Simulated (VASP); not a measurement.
# Sn2ClF3 (P1) in VASP: further runs, part 2 of 2

VASP 6.6.1.

### Step 3. Single point, PBEsol

Input file INCAR:

```
SYSTEM = Sn2ClF3
PREC = Accurate
ENCUT = 520
EDIFF = 1E-6
ISMEAR = -1
SIGMA = 0.05
LREAL = Auto
LASPH = .True.
NELM = 100
ALGO = Normal
ISIF = 2
LWAVE = .False.
LCHARG = .True.
GGA = PS
LELF = .True.
LVHAR = .True.
NBANDS = 130
```

Input file KPOINTS:

```
Automatic mesh
0
Gamma
  1 1 1
  0 0 0
```

Input file POSCAR:

```
Sn2ClF3
1.0
    7.9521600000      0.0000000000      0.0000000000
    0.0000000000      7.9521600000      0.0000000000
    0.0000000000      0.0000000000      7.9521600000
Sn Cl F
8 4 12
Direct
    0.1812212028      0.9708305668      0.3302624696
    0.3309289552      0.1736760830      0.8461348866
    0.8324907950      0.3630711656      0.1330959136
    0.6180584898      0.5867713929      0.6489683306
    0.6200327961      0.0732631134      0.4194709362
    0.1420368805      0.5245870304      0.6167255186
    0.4221997545      0.6240694352      0.1251232370
    0.9007364037      0.9271191727      0.8958698014
    0.2026870687      0.3674347599      0.2238511298
    0.7302292710      0.7065250196      0.3617633448
    0.7028404861      0.1696394439      0.7814103338
    0.2176767067      0.7873835537      0.8047624796
    0.4559893161      0.9651591517      0.2335717591
    0.8963476590      0.5633815215      0.6975086014
    0.5541010241      0.3718109294      0.0603358081
    0.0400645862      0.2008762399      0.8329057765
    0.2981705599      0.1834595883      0.5917008712
    0.7297765639      0.3273953240      0.3857065250
    0.7035949981      0.6444412587      0.9994894469
    0.7621325527      0.0749984910      0.1866662643
    0.6443909579      0.8199281705      0.7301538198
    0.2094525261      0.7618433231      0.4641883463
    0.3167064043      0.4439800004      0.8202928513
    0.0745457838      0.8397215348      0.1416344742
```

Potentials or basis: VASP PAW PBE potentials, release 64 (Sn_d, Cl, F).

Launch:

```console
> cat potpaw_PBE.64/Sn_d/POTCAR potpaw_PBE.64/Cl/POTCAR potpaw_PBE.64/F/POTCAR > POTCAR
> mpirun -np 1 vasp_gam > vasp.out
```

OUTCAR:

```text
SYSTEM = Sn2ClF3
   PREC = Accurate
   ENCUT = 520
   EDIFF = 1E-6
   ISMEAR = -1
   LREAL = Auto
   LASPH = .True.
   NELM = 100
   ISIF = 2
   GGA = PS

 ion  position               nearest neighbor table
   1  0.181  0.971  0.330-  22 1.99  24 2.01  13 2.32   5 3.65   7 3.73
   2  0.331  0.174  0.846-  17 2.04  23 2.16  16 2.33  11 3.00   6 3.66
   3  0.832  0.363  0.133-  18 2.19  15 2.29  20 2.40  19 2.68   9 3.03   5 3.65
   4  0.618  0.587  0.649-  21 1.97  14 2.25  10 2.63
   5  0.620  0.073  0.419-  13 2.15  20 2.17  18 2.22  11 3.05  10 3.08   1 3.65   3 3.65
   6  0.142  0.525  0.617-  14 2.08  23 2.23  22 2.31  12 2.64   2 3.66
   7  0.422  0.624  0.125-  15 2.32  19 2.46   9 2.80  10 3.16   1 3.73
   8  0.901  0.927  0.896-  24 2.49  16 2.49  21 2.57  11 2.65  20 2.82  12 2.85
   9  0.203  0.367  0.224-   7 2.80   3 3.03
  10  0.730  0.707  0.362-   4 2.63   5 3.08   7 3.16
  11  0.703  0.170  0.781-   8 2.65   2 3.00   5 3.05
  12  0.218  0.787  0.805-   6 2.64   8 2.85
  13  0.456  0.965  0.234-   5 2.15   1 2.32
  14  0.896  0.563  0.698-   6 2.08   4 2.25
  15  0.554  0.372  0.060-   3 2.29   7 2.32
  16  0.040  0.201  0.833-   2 2.33   8 2.49
  17  0.298  0.183  0.592-   2 2.04
[... 221 lines left out ...]
      1     -21.3207      2.00000
      2     -20.7902      2.00000
      3     -20.7080      2.00000
      4     -20.6691      2.00000
      5     -20.6354      2.00000
      6     -20.5991      2.00000
[... 116 lines left out ...]
    123       6.8467      0.00000
    124       7.0713      0.00000
 [bands above 124 left out]

------------------------ aborting loop because EDIFF is reached ----------------------------------------

  FORCE on cell =-STRESS in cart. coord.  units (eV):
  Direction    XX          YY          ZZ          XY          YZ          ZX
  --------------------------------------------------------------------------------------
  -------------------------------------------------------------------------------------
  Total       -3.3704702      2.5897844      5.4915277     -0.4243661     -0.5880500      0.8299591
  in kB      -10.7385526      8.2512333     17.4963892     -1.3520598     -1.8735682      2.6443075
  external PRESSURE =       5.0030233 kB  Pullay stress =       0.0000000 kB

 VOLUME and BASIS-vectors are now :
 -----------------------------------------------------------------------------
  energy-cutoff  :      520.00
  volume of cell :      502.87
      direct lattice vectors                 reciprocal lattice vectors
     7.952160000  0.000000000  0.000000000     0.125751997  0.000000000  0.000000000
     0.000000000  7.952160000  0.000000000     0.000000000  0.125751997  0.000000000
     0.000000000  0.000000000  7.952160000     0.000000000  0.000000000  0.125751997

 POSITION                                       TOTAL-FORCE (eV/Angst)
 -----------------------------------------------------------------------------------
      1.44110      7.72020      2.62630        -0.208300      2.111204     -0.041343
      2.63160      1.38110      6.72860        -0.271614     -0.233170      0.620017
      6.62010      2.88720      1.05840        -0.907633      0.269371     -0.665751
      4.91490      4.66610      5.16070         0.956388     -0.977219      0.193370
      4.93060      0.58260      3.33570         0.523637     -0.251366      0.134164
      1.12950      4.17160      4.90430        -0.011390     -0.725248     -0.557499
[... 16 lines left out ...]
      2.51850      3.53060      6.52310         0.026144      0.074446      0.462742
      0.59280      6.67760      1.12630        -0.124359     -0.410430     -0.542918
 -----------------------------------------------------------------------------------
    total drift:                               -0.012681     -0.019438     -0.006836

  FREE ENERGIE OF THE ION-ELECTRON SYSTEM (eV)
  ---------------------------------------------------
  free  energy   TOTEN  =      -108.0013747589 eV

  energy  without entropy=     -108.0013747588  energy(sigma->0) =     -108.00137476
```

OSZICAR:

```text
N       E                     dE             d eps       ncg     rms          rms(c)
DAV:   1     0.457187113023E+04    0.45719E+04   -0.10740E+05   316   0.257E+03
DAV:   2     0.106470902681E+04   -0.35072E+04   -0.33836E+04   284   0.853E+02
DAV:   3     0.470420131943E+02   -0.10177E+04   -0.95706E+03   276   0.326E+02
DAV:   4    -0.110665442006E+03   -0.15771E+03   -0.15278E+03   304   0.127E+02
DAV:   5    -0.118489214974E+03   -0.78238E+01   -0.77415E+01   304   0.283E+01    0.189E+01
DAV:   6    -0.108179402963E+03    0.10310E+02   -0.41190E+01   376   0.275E+01    0.857E+00
DAV:   7    -0.108150699177E+03    0.28704E-01   -0.51882E+00   312   0.711E+00    0.522E+00
DAV:   8    -0.108012904421E+03    0.13779E+00   -0.97420E-01   360   0.452E+00    0.147E+00
DAV:   9    -0.107989810258E+03    0.23094E-01   -0.13750E-01   352   0.237E+00    0.736E-01
DAV:  10    -0.107997721876E+03   -0.79116E-02   -0.61455E-02   288   0.965E-01    0.249E-01
DAV:  11    -0.108000105799E+03   -0.23839E-02   -0.55003E-03   304   0.309E-01    0.172E-01
DAV:  12    -0.108001086154E+03   -0.98036E-03   -0.20193E-03   360   0.225E-01    0.994E-02
DAV:  13    -0.108001259525E+03   -0.17337E-03   -0.49325E-04   320   0.110E-01    0.518E-02
DAV:  14    -0.108001343778E+03   -0.84253E-04   -0.30825E-04   336   0.789E-02    0.190E-02
DAV:  15    -0.108001363710E+03   -0.19932E-04   -0.48891E-05   320   0.321E-02    0.134E-02
DAV:  16    -0.108001373813E+03   -0.10103E-04   -0.25132E-05   280   0.274E-02    0.633E-03
DAV:  17    -0.108001374759E+03   -0.94559E-06   -0.56668E-06   288   0.124E-02
   1 F= -.10800137E+03 E0= -.10800137E+03  d E =-.111439E-09
```

Wall time 2.1 min (1 thread of Intel Xeon Platinum 8259CL at 2.50GHz (Skylake/Cascade Lake), shared host); peak memory 0.46 GiB.

Results:

* Free energy: -108.0014 eV
* Pressure: 0.5 GPa
* Largest force: 2.122 eV/Å
* Band gap on the k mesh: 2.60 eV, direct

Forces in eV/Å, atoms in the order of the input:
```
Sn  -0.208  2.111 -0.041
Sn  -0.272 -0.233  0.620
Sn  -0.908  0.269 -0.666
Sn   0.956 -0.977  0.193
Sn   0.524 -0.251  0.134
Sn  -0.011 -0.725 -0.557
Sn   1.119 -0.990 -0.890
Sn  -0.557  0.018  0.274
Cl   0.280  0.389 -0.158
Cl  -0.297 -0.097  0.087
Cl  -0.356  0.411  0.029
Cl   0.480 -0.041  0.375
F   -1.249 -0.225 -0.226
F   -0.948  0.429  0.484
F   -0.125  0.425  0.961
F    0.620 -0.730  0.385
F    0.316 -0.033 -0.596
F   -0.142  0.292  0.080
F   -0.404  0.057  0.004
F    0.528  0.196 -0.311
F    0.189  1.089  0.062
F    0.563 -1.048 -0.162
F    0.026  0.074  0.463
F   -0.124 -0.410 -0.543
```

Stress tensor (GPa, compression positive):
```
-1.07 -0.14  0.26
-0.14  0.83 -0.19
 0.26 -0.19  1.75
```

Levels at points of the mesh, in eV from the valence-band top:
```csv
k point,band 110,band 111,band 112,band 113,band 114,band 115
"(0.00, 0.00, 0.00)",-0.42,-0.20,0.00,2.60,2.75,2.99
```

Caveat: the k mesh is coarse (spacing up to 0.79 Å⁻¹), so the values aren't converged; the PAW data sets were made with another functional, which shifts forces and pressure a little; spin-orbit coupling is left out, which moves the levels of the heavy elements; an odd mesh through Γ misses points on the zone boundary, where band edges often lie.

### Step 4. Single point, PBEsol

Input file INCAR:

```
SYSTEM = Sn2ClF3
PREC     = Accurate       ! precision mode
ENCUT    = 520            ! plane-wave cutoff, eV
EDIFF    = 1E-6           ! SCF threshold, eV
ISMEAR   = -1             ! smearing method
SIGMA    = 0.05           ! smearing width, eV
LREAL    = Auto         
LASPH    = .TRUE.         ! aspherical terms in the spheres
NELM     = 100            ! most SCF steps
ALGO     = Normal         ! electronic algorithm
ISIF     = 2              ! what is computed and relaxed
LWAVE    = .FALSE.        ! write WAVECAR
LCHARG   = .FALSE.        ! write CHGCAR
GGA      = PS             ! functional
NBANDS   = 130            ! bands
```

Input file KPOINTS:

```
regular mesh
0
G
  1 1 1
  0 0 0
```

Input file POSCAR:

```
Sn2ClF3
1.0
    7.9521600000      0.0000000000      0.0000000000
    0.0000000000      7.9521600000      0.0000000000
    0.0000000000      0.0000000000      7.9521600000
Sn Cl F
8 4 12
Direct
    0.1027896823      0.9693089676      0.3515271323
    0.3160399187      0.1943119857      0.8504104545
    0.8202174001      0.4136863443      0.1156666868
    0.6372985453      0.5695685197      0.6200956721
    0.5568927185      0.0349842055      0.4295185208
    0.1332468160      0.5205881169      0.6108151747
    0.4519526770      0.6267102272      0.0939241665
    0.8571507616      0.9823997505      0.9215232088
    0.1545492042      0.3953391280      0.2411546045
    0.8117039899      0.6815506730      0.3302498944
    0.6643477998      0.1987510312      0.7587875495
    0.1668980503      0.8429533611      0.7439739643
    0.3494270739      0.9919317519      0.1802906380
    0.8959201022      0.6021382870      0.7023877789
    0.5437642100      0.3836316171      0.1345043359
    0.0150273636      0.1932933945      0.8091763747
    0.3533379610      0.1363151647      0.5722847629
    0.7812720066      0.2988496207      0.3568338665
    0.5828605058      0.6307720167      0.8814963482
    0.7179810265      0.0828957164      0.1318383936
    0.6039365405      0.8421233979      0.6279551719
    0.2627336472      0.7629876662      0.4100269612
    0.2709452526      0.4597367256      0.8520578057
    0.0668497616      0.8385646164      0.1375475343
```

Launch:

```console
> cat potpaw_PBE.64/Sn_d/POTCAR potpaw_PBE.64/Cl/POTCAR potpaw_PBE.64/F/POTCAR > POTCAR
> mpirun -np 1 vasp_gam > vasp.out
```

Wall time 2 min (1 thread of Intel Xeon Platinum 8259CL at 2.50GHz (Skylake/Cascade Lake), shared host); peak memory 0.46 GiB.

It converged, with:

| Item | Value |
| --- | --- |
| Free energy | -107.6633 eV |
| Pressure | -0.4 GPa |
| Largest force | 3.049 eV/Å |
| Band gap on the k mesh | 2.51 eV, direct |

Forces on the atoms (eV/Å):
```
Sn   1.220 -0.210 -0.323
Sn  -0.292 -1.660  0.589
Sn   0.764 -1.101  1.444
Sn   0.288  0.220 -0.758
Sn   0.452  0.272 -1.080
Sn   0.100  1.048 -0.693
Sn  -2.388  0.673  1.772
Sn   0.254 -0.438 -0.020
Cl   0.143  0.029 -0.335
Cl  -0.652 -0.098  0.044
Cl  -0.143  0.411 -0.203
Cl   0.081 -0.481  0.163
F   -0.128  0.511  1.024
F   -0.862 -0.127  0.273
F   -0.340  0.140 -0.097
F    0.543 -0.029  0.479
F   -0.582  0.489  0.028
F    0.048  0.493 -0.163
F    1.152  0.026 -0.973
F    0.662 -0.049 -0.591
F    0.152 -0.487  0.114
F   -0.044 -0.334  0.134
F    0.129  0.541  0.077
F   -0.557  0.161 -0.908
```

Stress tensor (GPa, compression positive):
```
-0.06 -0.85 -0.05
-0.85 -0.92  0.20
-0.05  0.20 -0.16
```

Levels at points of the mesh, in eV from the valence-band top:
| k point | band 109 | band 110 | band 111 | band 112 | band 113 | band 114 | band 115 | band 116 |
| --- | --- | --- | --- | --- | --- | --- | --- | --- |
| (0.00, 0.00, 0.00) | -0.49 | -0.27 | -0.10 | 0.00 | 2.51 | 2.82 | 3.09 | 3.50 |

Caveat: the k mesh is coarse (spacing up to 0.79 Å⁻¹), so the values aren't converged; the PAW data sets were made with another functional, which shifts forces and pressure a little; spin-orbit coupling is left out, which moves the levels of the heavy elements; an odd mesh through Γ misses points on the zone boundary, where band edges often lie.
